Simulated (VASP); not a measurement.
# TlBi2 (P6/mmm) in VASP: single point with PBE

Aim: the single point of TlBi2 with PBE.

Program: VASP 6.6.1. These are calculated values, not measurements. Logs are shortened: lines on timing, memory, paths and dates and some standing lists are left out, and cuts for length are marked.

## (1) Starting point

The structure is hexagonal, space group P6/mmm (No. 191). Conventional cell: a = 5.765 Å, b = 5.765 Å, c = 3.395 Å, α = 90.00°, β = 90.00°, γ = 120.00°. Tl (site symmetry 6/mmm) has 2 Tl at 3.40 Å and 12 Bi at 3.74 Å as nearest neighbours. Bi (site symmetry -6m2) is surrounded by 5 Bi at 3.33 to 3.40 Å and 6 Tl at 3.74 Å.

The cell is a database's computed one.

## (2) Single point, PBE

File INCAR:

```
SYSTEM = TlBi2
ALGO = Fast ; EDIFF = 1E-6
ENCUT = 520 ; GGA = PE
ISIF = 2 ; ISMEAR = 0
LASPH = .True. ; LCHARG = .False.
LREAL = .False. ; LWAVE = .False.
NBANDS = 28 ; NELM = 100
PREC = Accurate ; SIGMA = 0.1
```

File KPOINTS:

```
k-points
0
Gamma
  9 9 12
  0 0 0
```

File POSCAR:

```
TlBi2
1.0
    5.7652830932      0.0000000000      0.0000000000
   -2.8826415466      4.9928816187      0.0000000000
    0.0000000000      0.0000000000      3.3954704165
Tl Bi
1 2
Direct
    0.0000000000      0.0000000000      0.0000000000
    0.6666666667      0.3333333333      0.5000000000
    0.3333333333      0.6666666667      0.5000000000
```

Potentials or basis: VASP PAW PBE potentials, release 64 (Tl_d, Bi_d).

Command:

```bash
> cat potpaw_PBE.64/Tl_d/POTCAR potpaw_PBE.64/Bi_d/POTCAR > POTCAR
> mpirun -np 1 vasp_std > vasp.out
```

OUTCAR:

```text
SYSTEM = TlBi2
   EDIFF = 1E-6
   ENCUT = 520
   GGA = PE
   ISIF = 2
   ISMEAR = 0
   LASPH = .True.
   LREAL = .False.
   NELM = 100
   PREC = Accurate

 ion  position               nearest neighbor table
   1  0.000  0.000  0.000-   2 3.74   3 3.74   2 3.74   3 3.74   3 3.74   3 3.74   2 3.74   2 3.74
                             2 3.74   2 3.74   3 3.74   3 3.74
   2  0.667  0.333  0.500-   3 3.33   3 3.33   3 3.33   1 3.74   1 3.74   1 3.74   1 3.74   1 3.74
                             1 3.74
   3  0.333  0.667  0.500-   2 3.33   2 3.33   2 3.33   1 3.74   1 3.74   1 3.74   1 3.74   1 3.74
                             1 3.74

  LATTYP: Found a hexagonal cell.
 ALAT       =     5.7652830932
 C/A-ratio  =     0.5889512035

  Lattice vectors:

 A1 = (   5.7652830932,   0.0000000000,   0.0000000000)
 A2 = (  -2.8826415466,   4.9928816187,   0.0000000000)
 A3 = (   0.0000000000,   0.0000000000,   3.3954704165)

Analysis of symmetry for initial positions (statically):
=====================================================================
 Subroutine PRICEL returns:
 Original cell was already a primitive cell.

 Routine SETGRP: Setting up the symmetry group for a
 hexagonal supercell.

 Subroutine GETGRP returns: Found 24 space group operations
 (whereof 24 operations were pure point group operations)
 out of a pool of 24 trial point group operations.

The static configuration has the point symmetry D_6h.

Analysis of symmetry for dynamics (positions and initial velocities):
=====================================================================
 Subroutine PRICEL returns:
 Original cell was already a primitive cell.

 Routine SETGRP: Setting up the symmetry group for a
 hexagonal supercell.

 Subroutine GETGRP returns: Found 24 space group operations
 (whereof 24 operations were pure point group operations)
 out of a pool of 24 trial point group operations.

The dynamic configuration has the point symmetry D_6h.

 Subroutine INISYM returns: Found 24 space group operations
 (whereof 24 operations are pure point group operations),
 and found     1 'primitive' translations

----------------------------------------------------------------------------------------

                                     Primitive cell

  volume of cell :      97.7399

  direct lattice vectors                    reciprocal lattice vectors
     5.765283093  0.000000000  0.000000000     0.173452020  0.100142571  0.000000000
    -2.882641547  4.992881619  0.000000000     0.000000000  0.200285141  0.000000000
     0.000000000  0.000000000  3.395470416     0.000000000  0.000000000  0.294510002

  length of vectors
     5.765283093  5.765283093  3.395470416     0.200285141  0.200285141  0.294510002

  position of ions in fractional coordinates (direct lattice)
     0.000000000  0.000000000  0.000000000
     0.666666667  0.333333333  0.500000000
     0.333333333  0.666666667  0.500000000

  ion indices of the primitive-cell ions
   primitive index   ion index
                 1           1
                 2           2
                 3           3

----------------------------------------------------------------------------------------

 KPOINTS: k-points

Automatic generation of k-mesh.
 Grid dimensions read from file:
 generate k-points for:    9    9   12

 Generating k-lattice:

  Cartesian coordinates                     Fractional coordinates (reciprocal lattice)
     0.019272447  0.011126952  0.000000000     0.111111111 -0.000000000  0.000000000
     0.000000000  0.022253905  0.000000000     0.000000000  0.111111111  0.000000000
     0.000000000  0.000000000  0.024542500     0.000000000  0.000000000  0.083333333

  Length of vectors
     0.022253905  0.022253905  0.024542500

  Shift w.r.t. Gamma in fractional coordinates (k-lattice)
     0.000000000  0.000000000  0.000000000

 Subroutine IBZKPT returns following result:
 ===========================================

 Found     84 irreducible k-points:

 Following reciprocal coordinates:
            Coordinates               Weight
  0.000000  0.000000  0.000000      1.000000
  0.111111  0.000000  0.000000      6.000000
  0.222222  0.000000  0.000000      6.000000
  0.333333  0.000000  0.000000      6.000000
  0.444444  0.000000  0.000000      6.000000
  0.111111  0.111111  0.000000      6.000000
[... 16 lines left out ...]
  0.333333  0.222222  0.083333     24.000000
  0.333333  0.333333  0.083333      4.000000
 [... further k-points ...]
   k-points           NKPTS =     84   k-points in BZ     NKDIM =     84   number of bands    NBANDS=     28
   number of dos      NEDOS =    301   number of ions     NIONS =      3
   total plane-waves  NPLWV =  64512
   dimension x,y,z NGX =    48 NGY =   48 NGZ =   28
   dimension x,y,z NGXF=    96 NGYF=   96 NGZF=   56
   ions per type =               1   2
   NGX,Y,Z   is equivalent  to a cutoff of  13.84, 13.84, 13.71 a.u.
   NGXF,Y,Z  is equivalent  to a cutoff of  27.68, 27.68, 27.42 a.u.
 SYSTEM =  TlBi2
   PREC   = accura    normal or accurate (medium, high low for compatibility)
   ISTART =      0    job   : 0-new  1-cont  2-samecut
   ICHARG =      2    charge: 1-file 2-atom 10-const
   ISPIN  =      1    spin polarized calculation?
   LNONCOLLINEAR =      F non collinear calculations
   LSORBIT =      F    spin-orbit coupling
   LASPH  =      T    aspherical Exc in radial PAW
   ENCUT  =  520.0 eV  38.22 Ry    6.18 a.u.  10.72 10.72  6.31*2*pi/ulx,y,z
   NELM   =    100;   NELMIN=  2; NELMDL= -5     # of ELM steps
   EDIFF  = 0.1E-05   stopping-criterion for ELM
   LREAL  =      F    real-space projection
   EDIFFG = 0.1E-04   stopping-criterion for IOM
   NSW    =      0    number of steps for IOM
   IBRION =     -1    ionic relax: 0-MD 1-quasi-New 2-CG
   NFREE  =      0    steps in history (QN), initial steepest desc. (CG)
   ISIF   =      2    stress and relaxation
   ISYM   =      2    0-nonsym 1-usesym 2-fastsym
   POTIM  = 0.5000    time-step for ionic-motion
   TEBEG  =    0.0;   TEEND  =   0.0 temperature during run
   PSTRESS=    0.0 pullay stress
   NELECT =      43.0000    total number of electrons
   NUPDOWN=      -1.0000    fix difference up-down
   EMIN   =  10.00;   EMAX   =-10.00  energy-range for DOS
   EFERMI =   0.00;   METHOD = LEGACY
   ISMEAR =     0;   SIGMA  =   0.10  broadening in eV -4-tet -1-fermi 0-gaus
   EFERMI_NEDOS =   21; number of points for ismear=-14 and -15
   IALGO  =     68    algorithm
   IMIX   =      4    mixing-type and parameters
     AMIX     =   0.40;   BMIX     =  1.00
     AMIX_MAG =   1.60;   BMIX_MAG =  1.00
  volume/ion in A,a.u.               =      32.58       219.86
  Fermi-wavevector in a.u.,A,eV,Ry     =   1.245108  2.352913 21.093030  1.550294
  Thomas-Fermi vector in A             =   2.379345
   LORBIT       =      0    0 simple, 1 ext, 2 COOP (PROOUT), +10 PAW based schemes
   GGA     = PE    functional components
   LHFCALC =     F    Hartree Fock is set to
   AEXX    =    0.0000 exact exchange contribution
   IVDW    =     0    specifies the selected vdW correction
   LEPSILON=     F    determine dielectric tensor
   LRPA    =     F    only Hartree local field effects (RPA)
 non-spin polarized calculation
 RMM-DIIS sequential band-by-band and
 Gauss-broadening in eV      SIGMA  =   0.10
  energy-cutoff  :      520.00
  volume of cell :       97.74
 maximum number of plane-waves:      2669
 NGX is ok and might be reduce to    48
   NGX = 21   NGY = 21   NGZ = 13

 number of electron      42.9999995 magnetization

 Free energy of the ion-electron system (eV)
  ---------------------------------------------------
  ext. energy  EPLUGINS =         0.00000000
  ---------------------------------------------------
  free energy    TOTEN  =       -10.05466355 eV

  energy without entropy =      -10.04705259  energy(sigma->0) =      -10.05085807

 E-fermi :   6.6964     XC(G=0):  -9.8781

 val. band max:        6.6783279482   @ k =   0.2222   0.2222   0.2500
 cond. band min:       6.7040220332   @ k =   0.2222   0.1111   0.1667
 fundamental gap:      0.0256940851
 Fermi energy:         6.6963574179

 k-point     1 :       0.0000    0.0000    0.0000
  band No.  band energies     occupation
      1     -16.2934      2.00000
      2     -16.2058      2.00000
      3     -16.2058      2.00000
      4     -16.2042      2.00000
      5     -16.1417      2.00000
      6     -16.1417      2.00000
[... 20 lines left out ...]
     27      13.3142      0.00000
     28      15.4080      0.00000

 k-point     2 :       0.1111    0.0000    0.0000
  band No.  band energies     occupation
      1     -16.2925      2.00000
      2     -16.2223      2.00000
      3     -16.2118      2.00000
      4     -16.1918      2.00000
      5     -16.1422      2.00000
      6     -16.1407      2.00000
[... 20 lines left out ...]
     27      13.3883      0.00000
     28      15.2244      0.00000

 k-point     3 :       0.2222    0.0000    0.0000
  band No.  band energies     occupation
      1     -16.2898      2.00000
      2     -16.2403      2.00000
      3     -16.2242      2.00000
      4     -16.1844      2.00000
      5     -16.1432      2.00000
      6     -16.1379      2.00000
[... 20 lines left out ...]
     27      13.5462      0.00000
     28      14.8052      0.00000

 k-point     4 :       0.3333    0.0000    0.0000
  band No.  band energies     occupation
      1     -16.2853      2.00000
      2     -16.2562      2.00000
      3     -16.2355      2.00000
      4     -16.1814      2.00000
      5     -16.1443      2.00000
      6     -16.1339      2.00000
[... 20 lines left out ...]
     27      13.8005      0.00000
     28      14.3830      0.00000

 k-point     5 :       0.4444    0.0000    0.0000
  band No.  band energies     occupation
      1     -16.2791      2.00000
      2     -16.2687      2.00000
      3     -16.2418      2.00000
      4     -16.1805      2.00000
      5     -16.1450      2.00000
      6     -16.1306      2.00000
[... 20 lines left out ...]
     27      13.7757      0.00000
     28      14.1096      0.00000

 k-point     6 :       0.1111    0.1111    0.0000
  band No.  band energies     occupation
      1     -16.2907      2.00000
      2     -16.2349      2.00000
      3     -16.2222      2.00000
      4     -16.1845      2.00000
      5     -16.1430      2.00000
      6     -16.1387      2.00000
[... 463 lines left out ...]
      5     -16.1500      2.00000
      6     -16.1328      2.00000
[... 20 lines left out ...]
     27      12.7550      0.00000
     28      13.9625      0.00000

 k-point    22 :       0.2222    0.2222    0.0833
  band No.  band energies     occupation
      1     -16.2723      2.00000
      2     -16.2505      2.00000
      3     -16.2470      2.00000
      4     -16.1634      2.00000
      5     -16.1499      2.00000
      6     -16.1346      2.00000
[... 20 lines left out ...]
     27      12.8415      0.00000
     28      14.8585      0.00000

 k-point    23 :       0.3333    0.2222    0.0833
  band No.  band energies     occupation
      1     -16.2672      2.00000
      2     -16.2596      2.00000
      3     -16.2529      2.00000
      4     -16.1570      2.00000
      5     -16.1507      2.00000
      6     -16.1298      2.00000
[... 20 lines left out ...]
     27      12.5385      0.00000
     28      14.2989      0.00000

 k-point    24 :       0.3333    0.3333    0.0833
  band No.  band energies     occupation
      1     -16.2613      2.00000
      2     -16.2611      2.00000
      3     -16.2611      2.00000
      4     -16.1512      2.00000
      5     -16.1421      2.00000
      6     -16.1421      2.00000
[... 20 lines left out ...]
     27      12.3676      0.00000
     28      14.1758      0.00000

 [... further k-points ...]

------------------------ aborting loop because EDIFF is reached ----------------------------------------

  FORCE on cell =-STRESS in cart. coord.  units (eV):
  Direction    XX          YY          ZZ          XY          YZ          ZX
  --------------------------------------------------------------------------------------
  -------------------------------------------------------------------------------------
  Total       -0.0395048     -0.0395048     -0.0385112      0.0000000      0.0000000      0.0000000
  in kB       -0.6475736     -0.6475736     -0.6312856      0.0000000      0.0000000      0.0000000
  external PRESSURE =      -0.6421443 kB  Pullay stress =       0.0000000 kB

 VOLUME and BASIS-vectors are now :
 -----------------------------------------------------------------------------
  energy-cutoff  :      520.00
  volume of cell :       97.74
      direct lattice vectors                 reciprocal lattice vectors
     5.765283093  0.000000000  0.000000000     0.173452020  0.100142571  0.000000000
    -2.882641547  4.992881619  0.000000000     0.000000000  0.200285141  0.000000000
     0.000000000  0.000000000  3.395470416     0.000000000  0.000000000  0.294510002

 POSITION                                       TOTAL-FORCE (eV/Angst)
 -----------------------------------------------------------------------------------
      0.00000      0.00000      0.00000        -0.000000      0.000000      0.000000
      2.88264      1.66429      1.69774         0.000000      0.000000     -0.000000
     -0.00000      3.32859      1.69774        -0.000000      0.000000      0.000000
 -----------------------------------------------------------------------------------
    total drift:                               -0.000000      0.000000     -0.000000

  FREE ENERGIE OF THE ION-ELECTRON SYSTEM (eV)
  ---------------------------------------------------
  free  energy   TOTEN  =       -10.0546635544 eV

  energy  without entropy=      -10.0470525897  energy(sigma->0) =      -10.05085807
```

Wall time 2.5 min (1 thread of Intel Xeon Platinum 8375C at 2.90GHz (Ice Lake), shared host); peak memory 0.38 GiB.

Results:

```yaml
Free_energy: -10.0547 eV
Pressure: -0.1 GPa
Band_gap_on_the_k_mesh: none (metal or under the smearing width)
```

Caveat: spin-orbit coupling is left out, which moves the levels of the heavy elements.
